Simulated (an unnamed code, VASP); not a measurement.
# PtS2 in two plane-wave programs

Wanted: the spread between two codes on one cell, functional and k mesh. The cell is taken from a series of runs on this material, whose earlier steps may have relaxed, scaled, displaced or heated it; both programs get it as it stands.

Main program and level: unnamed code; plane waves, with VASP 6.6.1 beside it; PBEsol with D3(BJ).

### Step 1. Starting point

It takes space group P-3m1 (No. 164, trigonal). The conventional cell has a = 3.540 Å, b = 3.540 Å, c = 4.255 Å, α = 90.00°, β = 90.00°, γ = 120.00°. Nearest to S lie 3 Pt at 2.36 Å. Nearest to Pt lie 6 S at 2.36 Å. Farther neighbours and most contacts between anions are not listed.

### Step 2. The unnamed code: zone-centre phonons, PBEsol with D3(BJ)

The unnamed code runs on its PAW soft_1 files.

Second derivatives magnify differences that forces hide, and they need a tight electronic threshold.

input.yaml reads:

```yaml
crystal:
  lattice:
    - [3.5397210858, 0.0, 0.0]
    - [-1.7698605429, 3.0654883826, 0.0]
    - [0.0, 0.0, 4.2549794583]
  atoms:
    - { symbol: S, position: [0.3333333333, 0.6666666667, 0.2786273931] }
    - { symbol: S, position: [0.6666666667, 0.3333333333, 0.7213726069] }
    - { symbol: Pt, position: [0.0, 0.0, 0.0] }
kpoints:
  mp_grid: { grid: [15, 15, 12] }
hamiltonian:
  xc: pbesol
  dispersion: d3bj
  pseudopotentials: { kind: paw, paw: { folder: soft_1 }, xc_functional: pbe }
scf:
  occupations: { method: methfessel_paxton, width: 0.2 }
output:
  eigenvalues: true
phonons:
  method: dfpt
```

Started as:

```bash
$ dft run input.yaml --threads 4 --pin off --max-ram 10240MiB --backend cpu --events-out ev --progress --plain --runs-dir out
```

Numbers of over 12 decimals in the logs are rounded to 6 here.

Output:

```text
Engine: dft, x86_64-unknown-linux-gnu
Pseudopotentials: kind: paw
Pseudopotential: S, paw, valence charge 6, recommended cutoff 420 eV (normal), soft_1/S.paw
Pseudopotential: Pt, paw, valence charge 18, recommended cutoff 420 eV (normal), soft_1/Pt.paw
Functional definition: PBEsol
  exchange = pbesol_x
  correlation = pbesol_c
Crystal: 3 atoms, lattice volume = 46.171 Å³
Basis set: ecut = 420 eV, 909 PW (Γ), exchange–correlation on 48×48×60 points (8 copies of the dense FFT grid, shifted against one another)
Bands: 19, of which v1, the nominal top of the filled ones, is band 15 counted from 1 (14 counted from 0)
Symmetry: 12 space group operations
k-points: 728 of 2700 (irreducible under 2 space group operations, time reversal used)
Non-local potential: S, projectors of the file, l = 0: 2, l = 1: 2, l = 2: 1
Non-local potential: Pt, projectors of the file, l = 0: 3, l = 1: 2, l = 2: 2, l = 3: 1
PAW form: soft (Blöchl's): semilocal exchange-correlation on the pseudo side does not see the compensation charge
PAW frozen core: S, regenerated for the run's functional, and the local potential with it (the file was generated under x = pbe(κ = 0.804, μ = 0.219515), c = pbe(β = 0.066725))
PAW frozen core: Pt, regenerated for the run's functional, and the local potential with it (the file was generated under x = pbe(κ = 0.804, μ = 0.219515), c = pbe(β = 0.066725))
PAW one-centre angular grid: S, 110 points (default); XC on 64 Gauss nodes
PAW one-centre angular grid: Pt, 590 points (default); XC on 64 Gauss nodes
Initial density: superposition of atomic densities (chi_scale 0.1, normalization cell, long waves kept (reshape's long-wave potential 0.00 eV rms))
Initial wavefunctions: pseudopotential atomic-orbital guess
Functional: x = pbesol(κ = 0.804, μ = 0.123457), c = pbesol(β = 0.046)
SCF iter   1: F=—  HF=-14158.134248 eV  |F-HF|=—  |Δ(HF+E_count)|=         —  Δρ=7.97e-2  dr2=2.44e0  ethr=3.10e-3  ⟨swp⟩=6.3  Hψ=73443  notcnv=0
preconditioner: auto → Resta (q_TF=auto, 2.539 Å⁻¹)  ε∞=7.5  [insulator: Δε(μ)=0.175 eV  Ē_g=10.031 eV  σ=0.200 eV  W_gap=0.67  n_scr=20 (ndim 8)  ℏωp=25.6 eV  f_vac=0.000  D(μ)=0.07/eV (n_scr^D=0)  ε∞_Penn≈7.5]
SCF iter   2: F=—  HF=-14157.712295 eV  |F-HF|=—  |Δ(HF+E_count)|=   4.22e-1  S|Δr|=    0.00e0  Δρ=3.71e-2  dr2=4.62e-1  ethr=3.10e-3  ⟨swp⟩=2.7  Hψ=26272  notcnv=0
preconditioner: auto → Kerker (q_TF=auto, 2.539 Å⁻¹)  [metal: Δε(μ)=0.062 eV  Ē_g=10.043 eV  σ=0.200 eV  W_gap=0.26  n_scr=20 (ndim 8)  ℏωp=25.6 eV  f_vac=0.000  D(μ)=0.17/eV (n_scr^D=0)]
SCF iter   3: F=—  HF=-14157.622685 eV  |F-HF|=—  |Δ(HF+E_count)|=   8.96e-2  S|Δr|=    0.00e0  Δρ=5.23e-3  dr2=5.83e-3  ethr=1.54e-3  ⟨swp⟩=2.5  Hψ=20385  notcnv=0
SCF iter   4: F=—  HF=-14157.622508 eV  |F-HF|=—  |Δ(HF+E_count)|=   1.77e-4  S|Δr|=    0.00e0  Δρ=7.29e-4  dr2=2.34e-4  ethr=1.94e-5  ⟨swp⟩=2.8  Hψ=31732  notcnv=0
SCF iter   5: F=—  HF=-14157.622551 eV  |F-HF|=—  |Δ(HF+E_count)|=   4.26e-5  S|Δr|=    0.00e0  Δρ=2.10e-4  dr2=2.52e-5  ethr=7.79e-7  ⟨swp⟩=2.7  Hψ=24660  notcnv=0
SCF iter   6: F=—  HF=-14157.622553 eV  |F-HF|=—  |Δ(HF+E_count)|=   2.00e-6  S|Δr|=    0.00e0  Δρ=4.31e-5  dr2=1.17e-6  ethr=8.41e-8  ⟨swp⟩=2.8  Hψ=22909  notcnv=0
SCF iter   7: F=—  HF=-14157.622559 eV  |F-HF|=—  |Δ(HF+E_count)|=   5.85e-6  S|Δr|=    0.00e0  Δρ=7.34e-6  dr2=4.55e-8  ethr=3.90e-9  ⟨swp⟩=2.1  Hψ=20575  notcnv=0
SCF iter   8: F=—  HF=-14157.622559 eV  |F-HF|=—  |Δ(HF+E_count)|=   3.25e-9  S|Δr|=    0.00e0  Δρ=2.09e-6  dr2=2.77e-9  ethr=1.52e-10  ⟨swp⟩=2.3  Hψ=21469  notcnv=0
SCF iter   9: F=—  HF=-14157.622559 eV  |F-HF|=—  |Δ(HF+E_count)|=  2.00e-11  S|Δr|=    0.00e0  Δρ=6.02e-7  dr2=2.46e-10  ethr=9.23e-12  ⟨swp⟩=2.5  Hψ=23859  notcnv=0
SCF iter  10: F=-14157.622559 eV  HF=-14157.622559 eV  |F-HF|=0.00e0  |Δ(HF+E_count)|=  1.09e-11  S|Δr|=    0.00e0  Δρ=1.00e-7  dr2=6.41e-12  ethr=1.00e-12  ⟨swp⟩=5.9  Hψ=78649  notcnv=0
the search or the solves at the SCF's close seem to have found levels that the self-consistency loop had missed (the run counts 2). By its estimate they hold under 1e-12 electrons; where the run keeps them, the occupations were computed again with them
SCF 1 converged in 10 iterations: F = -14157.622559 eV  dr2 = 6.41e-12
  greatest PAW one-centre occupation: 1.000 electrons in one spin orbital (limit 2), on the Pt atom at site 2 (counted from 0), in its partial waves of l = 0
DFPT response loops at Γ: preconditioner auto → Kerker (q_TF=auto, 2.539 Å⁻¹) (partly filled bands, converged f_vac=0.000); β = 1.00, the filter's whole step (`scf.mixing.beta` (0.50) is not read by the response loops under this deck's `scf.mixing.preconditioner`; to damp them name `kerker` or `kerker_dos`, under which they read `scf.mixing.beta`, and type it under 1.00, their step now; both keys bind the ground state too); Broyden in place of MSR1
SCF converged after 10 iterations
Stability not checked: this state was not tested for a lower state beside it, because cold or Methfessel-Paxton smearing, or corrected tetrahedra, fill the levels in a way that the test cannot read (fill_not_monotonic; see scf.lower_state_search)
Free energy (F): -14157.622559 eV
Harris-Foulkes:  -14157.622559 eV  (|F-HF|=0.00e0)
Internal energy: -14157.623803 eV  (E = F + TS)
E sigma→0 (E₀):  -14157.622870 eV
Entropy (-TS):   0.001244 eV (0.415 meV/atom)
Fermi energy:    14.542649 eV
--- Per-component energies (eV) ---
  E_band       = -231.667301
  E_kinetic    = 811.033923
  E_local      = -2463.547195  (includes V_loc(G=0)·N_el)
  E_nonlocal   = 276.280597
  E_hartree    = 961.668537
  E_xc         = -409.102240
  E_vxc        = -438.927253  (∫ρ·V_xc dr)
  E_paw        = -10530.447318  (= ΣΔE_a)
  E_vpaw       = -339.845641  (= ΣTr[D̂ρ^β])
  E_aug_tail   = 0.001109  (compensation charges beyond the density's cutoff)
  E_ewald      = -2802.624886
  E_disp       = -1.297260  (pairwise vdW)
  E_core_change = 0.410930  (= ΣΔE_core)
  E_smearing   = 0.001244  (= −TS)
  E_closure    = 0.000000  (closes the sum)
  Σ components = -14157.622559   (vs F -14157.622559, Δ=0.00e0)
--- Band table (eV; the first three rows and the last of 728) ---
  k-point 0: bands = [... 11 lower, 12.0297, 12.9343, 12.9343, 15.1097, 15.1956, 15.1956, 17.3211, 19.9928]
  k-point 1: bands = [... 11 lower, 12.0150, 12.8421, 12.8421, 14.9292, 15.3322, 15.3322, 17.4376, 20.1718]
  k-point 2: bands = [... 11 lower, 11.9644, 12.6185, 12.6185, 14.4698, 15.6873, 15.6873, 17.7912, 20.6138]
  k-point 727: bands = [... 11 lower, 10.8433, 11.0854, 11.5832, 13.3132, 15.6704, 15.8591, 19.2450, 21.5952]
--- Phonons (Γ-DFPT): 4 representative perturbations + reference, on 728 of 2700 k-points (Σ response iterations 12) ---
  k mesh reduced under 2 symmetry operations, with k and −k counted as one. Each operation leaves every solved perturbation unchanged. A smaller set is not used because it would not reduce the number of displacements times k-points to solve
  ASR residual: 4.008e-5 → 0.000e0 eV/Å²; symmetrization residual: 9.745e-6 eV/Å²
  pairwise dispersion correction: d3bj (s6 = 1.0, s8 = 2.9491, a1 = 0.4466, a2_bohr = 6.1742), with the weights of each atom's references fixed at the reference crystal's, and the forces and stress that the weights' published response gives there kept as a pressure on the atom's counted neighbours (hamiltonian.dispersion)
  ASR residual per site (eV/Å²): 4.20e-6 4.20e-6 4.01e-5
  Γ frequencies (cm⁻¹): 0.00 0.00 0.00 301.77 301.77 329.98 329.98 331.38 365.22
  non-analytic LO–TO correction: not included (Born effective charges unavailable; polar crystals: no LO–TO splitting at Γ)
```

Run time: 37 s. Hardware: 4 threads of Intel Xeon Platinum 8581C at 2.10GHz (Emerald Rapids), shared host; peak memory 1.9 GiB.

(Continued in part 2 of 2.)

[Lines on the potential files, build, host, timing and source positions are cut from VASP's logs without a mark.]

[Logs are printed without paths, hosts, clocks, repeated set-up lines and the standing remarks that a program may print on its own settings, such as how far it seeks lower states.]

[Hosts, paths, dates, database ids (printed as entryN), source tags and the programs' standing remarks are cut or masked in the printed files.]

[VASP runs that did not converge can be left out without a line of their own.]
